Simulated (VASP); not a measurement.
A run of VASP 6.6.1 is set up as follows.

The input INCAR:

```
PREC = Accurate ; ENCUT = 600
EDIFF = 1E-6 ; ISMEAR = 0
SIGMA = 0.1 ; LREAL = F
LASPH = T ; NELM = 80
ALGO = Fast ; ISIF = 3
LWAVE = F ; LCHARG = F
GGA = PE ; IBRION = 2
NSW = 100 ; EDIFFG = -0.005
```

KPOINTS

```
regular mesh
0
Gamma
  12 12 12
```

POSCAR

```
ScCd
1.0
    3.5262555900      0.0000000000      0.0000000000
    0.0000000000      3.5262555900      0.0000000000
    0.0000000000      0.0000000000      3.5262555900
Sc Cd
1 1
Direct
    0.5000000000      0.5000000000      0.5000000000
    0.0000000000      0.0000000000      0.0000000000
```

Potentials or basis: VASP PAW PBE potentials, release 64 (Sc_sv, Cd).

Run with:

```bash
$ cat potpaw_PBE.64/Sc_sv/POTCAR potpaw_PBE.64/Cd/POTCAR > POTCAR
$ mpirun -np 1 vasp_std > vasp.out
```

Q: Estimate the relaxed cell.

A: a = 3.545 Å, b = 3.545 Å, c = 3.545 Å, α = 90.00°, β = 90.00°, γ = 90.00°.

Q: Predict the relaxed volume.

A: 22.28 Å³/atom.

Final structure:
```
Sc Cd
1.0
     3.54549    0.00000    0.00000
     0.00000    3.54549    0.00000
     0.00000    0.00000    3.54549
Sc Cd
1 1
Direct
  0.50000 0.50000 0.50000
  0.00000 0.00000 0.00000
```

Time and hardware: the PBE cell relaxation behind this (2 atoms in its input) took 98 s of wall time on one MPI rank of Intel Xeon Platinum 8488C (Sapphire Rapids). The host was shared, so the time is rough.
